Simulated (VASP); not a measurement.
# Cs2ScTlBr6 (I4/m) in VASP: notebook

Runs on Cs2ScTlBr6. Level: PBEsol. Tasks: single point.

Program: VASP 6.6.1. These are calculated values, not measurements. Logs are shortened: lines on timing, memory, paths and dates and some standing lists are left out, and cuts for length are marked.

## Step 1: The cell of the first run

The structure is tetragonal, space group I4/m (No. 87). The conventional cell has a = 8.098 Å, b = 8.098 Å, c = 11.452 Å, α = 90.00°, β = 90.00°, γ = 90.00°. Within 5.2 Å of Cs (site symmetry -4) lie 12 Br at 3.99 to 4.13 Å and 4 Tl at 4.96 Å and 4 Sc at 4.96 Å. Sc (site symmetry 4/m) has 6 Br at 2.62 to 2.63 Å within 3.5 Å. Tl (site symmetry 4/m) has 6 Br at 3.10 Å within 4.1 Å. Br (site symmetry m) has 1 Sc at 2.63 Å and 1 Tl at 3.10 Å within 3.5 Å. Within 3.5 Å of Br (site symmetry 4) lie 1 Sc at 2.62 Å and 1 Tl at 3.10 Å.

## Step 2: Single point, PBEsol (atoms displaced along a vibrational mode)

The input, INCAR:

```
SYSTEM = Cs2ScTlBr6
ALGO     = Normal         ! electronic algorithm
EDIFF    = 1E-6           ! SCF threshold, eV
ENCUT    = 520            ! plane-wave cutoff, eV
GGA      = PS             ! functional
ISIF     = 2              ! what is computed and relaxed
ISMEAR   = 0              ! smearing method
LASPH    = .TRUE.         ! aspherical terms in the spheres
LCHARG   = .FALSE.        ! write CHGCAR
LREAL    = .FALSE.        ! projectors in reciprocal space
LWAVE    = .FALSE.        ! write WAVECAR
NBANDS   = 53             ! bands
NELM     = 100            ! most SCF steps
PREC     = Accurate       ! precision mode
SIGMA    = 0.05           ! smearing width, eV
```

The input, KPOINTS:

```
k-points
0
G
  4 4 4
  0 0 0
```

The input, POSCAR:

```
Cs2ScTlBr6
1.0
    0.0000000000      5.7262418863      5.7262418863
    5.7262418863      0.0000000000      5.7262418863
    5.7262418863      5.7262418863      0.0000000000
Cs Sc Tl Br
2 1 1 6
Direct
    0.7500000000      0.7500000000      0.7500000000
    0.2500000000      0.2500000000      0.2500000000
    0.0000000000      0.0000000000      0.0000000000
    0.5000000000      0.5000000000      0.5000000000
    0.7796644451      0.2203355549      0.2377990155
    0.2290672852      0.2290672852      0.7709327148
    0.2203355549      0.7796644451      0.7622009845
    0.2377990155      0.7622009845      0.2203355549
    0.7622009845      0.2377990155      0.7796644451
    0.7709327148      0.7709327148      0.2290672852
```

Potentials or basis: VASP PAW PBE potentials, release 64 (Cs_sv, Sc_sv, Tl_d, Br).

Started as:

```
$ cat potpaw_PBE.64/Cs_sv/POTCAR potpaw_PBE.64/Sc_sv/POTCAR potpaw_PBE.64/Tl_d/POTCAR potpaw_PBE.64/Br/POTCAR > POTCAR
$ mpirun -np 1 vasp_std > vasp.out
```

OUTCAR:

```text
SYSTEM = Cs2ScTlBr6
   EDIFF = 1E-6
   ENCUT = 520
   GGA = PS
   ISIF = 2
   ISMEAR = 0
   LASPH = .TRUE.
   LREAL = .FALSE.
   NELM = 100
   PREC = Accurate

 ion  position               nearest neighbor table
   1  0.750  0.750  0.750-
   2  0.250  0.250  0.250-
   3  0.000  0.000  0.000-   6 2.62  10 2.62   7 2.63   8 2.63   9 2.63   5 2.63
   4  0.500  0.500  0.500-   6 3.10  10 3.10   7 3.10   8 3.10   9 3.10   5 3.10
   5  0.780  0.220  0.238-   3 2.63   4 3.10
   6  0.229  0.229  0.771-   3 2.62   4 3.10
   7  0.220  0.780  0.762-   3 2.63   4 3.10
   8  0.238  0.762  0.220-   3 2.63   4 3.10
   9  0.762  0.238  0.780-   3 2.63   4 3.10
  10  0.771  0.771  0.229-   3 2.62   4 3.10

  LATTYP: Found a face centered cubic cell.
 ALAT       =    11.4524837726

  Lattice vectors:

 A1 = (   0.0000000000,   5.7262418863,   5.7262418863)
 A2 = (   5.7262418863,   0.0000000000,   5.7262418863)
 A3 = (   5.7262418863,   5.7262418863,   0.0000000000)

Analysis of symmetry for initial positions (statically):
=====================================================================
 Subroutine PRICEL returns:
 Original cell was already a primitive cell.

 Routine SETGRP: Setting up the symmetry group for a
 face centered cubic supercell.

 Subroutine GETGRP returns: Found  8 space group operations
 (whereof  8 operations were pure point group operations)
 out of a pool of 48 trial point group operations.

The static configuration has the point symmetry C_4h.

Analysis of symmetry for dynamics (positions and initial velocities):
=====================================================================
 Subroutine PRICEL returns:
 Original cell was already a primitive cell.

 Routine SETGRP: Setting up the symmetry group for a
 face centered cubic supercell.

 Subroutine GETGRP returns: Found  8 space group operations
 (whereof  8 operations were pure point group operations)
 out of a pool of 48 trial point group operations.

The dynamic configuration has the point symmetry C_4h.

 Subroutine INISYM returns: Found  8 space group operations
 (whereof  8 operations are pure point group operations),
 and found     1 'primitive' translations

----------------------------------------------------------------------------------------

                                     Primitive cell

  volume of cell :     375.5252

  direct lattice vectors                    reciprocal lattice vectors
     0.000000000  5.726241886  5.726241886    -0.087317303  0.087317303  0.087317303
     5.726241886  0.000000000  5.726241886     0.087317303 -0.087317303  0.087317303
     5.726241886  5.726241886  0.000000000     0.087317303  0.087317303 -0.087317303

  length of vectors
     8.098128937  8.098128937  8.098128937     0.151238006  0.151238006  0.151238006

  position of ions in fractional coordinates (direct lattice)
     0.750000000  0.750000000  0.750000000
     0.250000000  0.250000000  0.250000000
     0.000000000  0.000000000  0.000000000
     0.500000000  0.500000000  0.500000000
     0.779664445  0.220335555  0.237799016
     0.229067285  0.229067285  0.770932715
     0.220335555  0.779664445  0.762200984
     0.237799016  0.762200984  0.220335555
     0.762200984  0.237799016  0.779664445
     0.770932715  0.770932715  0.229067285

  ion indices of the primitive-cell ions
   primitive index   ion index
                 1           1
                 2           2
                 3           3
                 4           4
                 5           5
                 6           6
                 7           7
                 8           8
                 9           9
                10          10

----------------------------------------------------------------------------------------

 KPOINTS: k-points

Automatic generation of k-mesh.
 Grid dimensions read from file:
 generate k-points for:    4    4    4

 Generating k-lattice:

  Cartesian coordinates                     Fractional coordinates (reciprocal lattice)
    -0.021829326  0.021829326  0.021829326     0.250000000  0.000000000  0.000000000
     0.021829326 -0.021829326  0.021829326     0.000000000  0.250000000  0.000000000
     0.021829326  0.021829326 -0.021829326     0.000000000  0.000000000  0.250000000

  Length of vectors
     0.037809501  0.037809501  0.037809501

  Shift w.r.t. Gamma in fractional coordinates (k-lattice)
     0.000000000  0.000000000  0.000000000

 Subroutine IBZKPT returns following result:
 ===========================================

 Found     14 irreducible k-points:

 Following reciprocal coordinates:
            Coordinates               Weight
  0.000000  0.000000  0.000000      1.000000
  0.250000  0.000000  0.000000      8.000000
  0.500000  0.000000  0.000000      4.000000
  0.250000  0.250000  0.000000      2.000000
  0.000000  0.250000  0.250000      4.000000
  0.500000  0.250000  0.000000      8.000000
  0.000000  0.500000  0.250000      8.000000
  0.000000  0.250000  0.500000      8.000000
 -0.250000  0.250000  0.000000      4.000000
  0.000000 -0.250000  0.250000      8.000000
  0.500000  0.500000  0.000000      1.000000
  0.000000  0.500000  0.500000      2.000000
 -0.250000  0.500000  0.250000      4.000000
  0.250000 -0.250000  0.500000      2.000000
   k-points           NKPTS =     14   k-points in BZ     NKDIM =     14   number of bands    NBANDS=     53
   number of dos      NEDOS =    301   number of ions     NIONS =     10
   total plane-waves  NPLWV = 216000
   dimension x,y,z NGX =    60 NGY =   60 NGZ =   60
   dimension x,y,z NGXF=   120 NGYF=  120 NGZF=  120
   ions per type =               2   1   1   6
   NGX,Y,Z   is equivalent  to a cutoff of  12.32, 12.32, 12.32 a.u.
   NGXF,Y,Z  is equivalent  to a cutoff of  24.63, 24.63, 24.63 a.u.
 SYSTEM =  Cs2ScTlBr6
   PREC   = accura    normal or accurate (medium, high low for compatibility)
   ISTART =      0    job   : 0-new  1-cont  2-samecut
   ICHARG =      2    charge: 1-file 2-atom 10-const
   ISPIN  =      1    spin polarized calculation?
   LNONCOLLINEAR =      F non collinear calculations
   LSORBIT =      F    spin-orbit coupling
   LASPH  =      T    aspherical Exc in radial PAW
   ENCUT  =  520.0 eV  38.22 Ry    6.18 a.u.  15.06 15.06 15.06*2*pi/ulx,y,z
   NELM   =    100;   NELMIN=  2; NELMDL= -5     # of ELM steps
   EDIFF  = 0.1E-05   stopping-criterion for ELM
   LREAL  =      F    real-space projection
   EDIFFG = 0.1E-04   stopping-criterion for IOM
   NSW    =      0    number of steps for IOM
   IBRION =     -1    ionic relax: 0-MD 1-quasi-New 2-CG
   NFREE  =      0    steps in history (QN), initial steepest desc. (CG)
   ISIF   =      2    stress and relaxation
   ISYM   =      2    0-nonsym 1-usesym 2-fastsym
   POTIM  = 0.5000    time-step for ionic-motion
   TEBEG  =    0.0;   TEEND  =   0.0 temperature during run
   PSTRESS=    0.0 pullay stress
   NELECT =      84.0000    total number of electrons
   NUPDOWN=      -1.0000    fix difference up-down
   EMIN   =  10.00;   EMAX   =-10.00  energy-range for DOS
   EFERMI =   0.00;   METHOD = LEGACY
   ISMEAR =     0;   SIGMA  =   0.05  broadening in eV -4-tet -1-fermi 0-gaus
   EFERMI_NEDOS =   21; number of points for ismear=-14 and -15
   IALGO  =     38    algorithm
   IMIX   =      4    mixing-type and parameters
     AMIX     =   0.40;   BMIX     =  1.00
     AMIX_MAG =   1.60;   BMIX_MAG =  1.00
  volume/ion in A,a.u.               =      37.55       253.42
  Fermi-wavevector in a.u.,A,eV,Ry     =   0.993775  1.877963 13.436971  0.987590
  Thomas-Fermi vector in A             =   2.125681
   LORBIT       =      0    0 simple, 1 ext, 2 COOP (PROOUT), +10 PAW based schemes
   GGA     = PS    functional components
   LHFCALC =     F    Hartree Fock is set to
   AEXX    =    0.0000 exact exchange contribution
   IVDW    =     0    specifies the selected vdW correction
   LEPSILON=     F    determine dielectric tensor
   LRPA    =     F    only Hartree local field effects (RPA)
 non-spin polarized calculation
 Gauss-broadening in eV      SIGMA  =   0.05
  energy-cutoff  :      520.00
  volume of cell :      375.53
 maximum number of plane-waves:     10140
   NGX = 31   NGY = 31   NGZ = 31

 number of electron      83.9999993 magnetization

 Free energy of the ion-electron system (eV)
  ---------------------------------------------------
  ext. energy  EPLUGINS =         0.00000000
  ---------------------------------------------------
  free energy    TOTEN  =       -38.17369706 eV

  energy without entropy =      -38.17369706  energy(sigma->0) =      -38.17369706

 E-fermi :   0.4489     XC(G=0):  -7.9927

 val. band max:        0.1086782857   @ k =   0.5000   0.0000   0.0000
 cond. band min:       2.9239699327   @ k =   0.5000   0.0000   0.0000
 fundamental gap:      2.8152916470
 Fermi energy:         0.4489483609

 k-point     1 :       0.0000    0.0000    0.0000
  band No.  band energies     occupation
      1     -48.7208      2.00000
      2     -27.4342      2.00000
      3     -27.4339      2.00000
      4     -27.4339      2.00000
      5     -20.2258      2.00000
      6     -20.2213      2.00000
[... 45 lines left out ...]
     52       5.1372      0.00000
     53       5.1505      0.00000

 k-point     2 :       0.2500    0.0000    0.0000
  band No.  band energies     occupation
      1     -48.7208      2.00000
      2     -27.4342      2.00000
      3     -27.4339      2.00000
      4     -27.4339      2.00000
      5     -20.2250      2.00000
      6     -20.2219      2.00000
[... 45 lines left out ...]
     52       5.5207      0.00000
     53       5.5422      0.00000

 k-point     3 :       0.5000    0.0000    0.0000
  band No.  band energies     occupation
      1     -48.7208      2.00000
      2     -27.4342      2.00000
      3     -27.4339      2.00000
      4     -27.4339      2.00000
      5     -20.2234      2.00000
      6     -20.2234      2.00000
[... 45 lines left out ...]
     52       5.9890      0.00000
     53       6.2167      0.00000
[... 505 lines left out ...]
 k-point    13 :      -0.2500    0.5000    0.2500
  band No.  band energies     occupation
      1     -48.7208      2.00000
      2     -27.4342      2.00000
      3     -27.4339      2.00000
      4     -27.4339      2.00000
      5     -20.2233      2.00000
      6     -20.2233      2.00000
[... 45 lines left out ...]
     52       6.2986      0.00000
     53       6.3534      0.00000

 k-point    14 :       0.2500   -0.2500    0.5000
  band No.  band energies     occupation
      1     -48.7208      2.00000
      2     -27.4342      2.00000
      3     -27.4339      2.00000
      4     -27.4339      2.00000
      5     -20.2233      2.00000
      6     -20.2233      2.00000
[... 45 lines left out ...]
     52       6.3076      0.00000
     53       6.3348      0.00000

------------------------ aborting loop because EDIFF is reached ----------------------------------------

  FORCE on cell =-STRESS in cart. coord.  units (eV):
  Direction    XX          YY          ZZ          XY          YZ          ZX
  --------------------------------------------------------------------------------------
  -------------------------------------------------------------------------------------
  Total        0.0261184      0.0261184      0.0953758     -0.0000000     -0.0000000      0.0000000
  in kB        0.1114340      0.1114340      0.4069208     -0.0000000     -0.0000000      0.0000000
  external PRESSURE =       0.2099296 kB  Pullay stress =       0.0000000 kB

 VOLUME and BASIS-vectors are now :
 -----------------------------------------------------------------------------
  energy-cutoff  :      520.00
  volume of cell :      375.53
      direct lattice vectors                 reciprocal lattice vectors
     0.000000000  5.726241886  5.726241886    -0.087317303  0.087317303  0.087317303
     5.726241886  0.000000000  5.726241886     0.087317303 -0.087317303  0.087317303
     5.726241886  5.726241886  0.000000000     0.087317303  0.087317303 -0.087317303

 POSITION                                       TOTAL-FORCE (eV/Angst)
 -----------------------------------------------------------------------------------
      8.58936      8.58936      8.58936         0.000000     -0.000000      0.000000
      2.86312      2.86312      2.86312         0.000000     -0.000000      0.000000
      0.00000      0.00000      0.00000         0.000000     -0.000000     -0.000000
      5.72624      5.72624      5.72624         0.000000     -0.000000      0.000000
      2.62339      5.82624      5.72624         0.007673      0.021369      0.000000
      5.72624      5.72624      2.62339         0.000000     -0.000000      0.013471
      8.82909      5.62624      5.72624        -0.007673     -0.021369      0.000000
      5.62624      2.62339      5.72624        -0.021369      0.007673      0.000000
      5.82624      8.82909      5.72624         0.021369     -0.007673      0.000000
      5.72624      5.72624      8.82909         0.000000     -0.000000     -0.013471
 -----------------------------------------------------------------------------------
    total drift:                                0.000000      0.000000      0.000000

  FREE ENERGIE OF THE ION-ELECTRON SYSTEM (eV)
  ---------------------------------------------------
  free  energy   TOTEN  =       -38.1736970568 eV

  energy  without entropy=      -38.1736970568  energy(sigma->0) =      -38.17369706
```

It took 6.3 min on 1 thread of Intel Xeon 8481C, shared host; peak memory 0.68 GiB.

What came out:

| Item | Value |
| --- | --- |
| Free energy | -38.1737 eV |
| Pressure | 0.0 GPa |
| Largest force | 0.023 eV/Å |
| Band gap on the k mesh | 2.82 eV |

Forces on the atoms (eV/Å):
```
Cs   0.000  0.000  0.000
Cs   0.000  0.000  0.000
Sc   0.000  0.000  0.000
Tl   0.000  0.000  0.000
Br   0.008  0.021  0.000
Br   0.000  0.000  0.013
Br  -0.008 -0.021  0.000
Br  -0.021  0.008  0.000
Br   0.021 -0.008  0.000
Br   0.000  0.000 -0.013
```

Caveat: the cell differs from its parent crystal (atoms displaced along a vibrational mode); the PAW data sets were made with another functional, which shifts forces and pressure a little; spin-orbit coupling is left out, which moves the levels of the heavy elements. A k mesh can miss the band edges.

(Continued in part 2 of 2.)
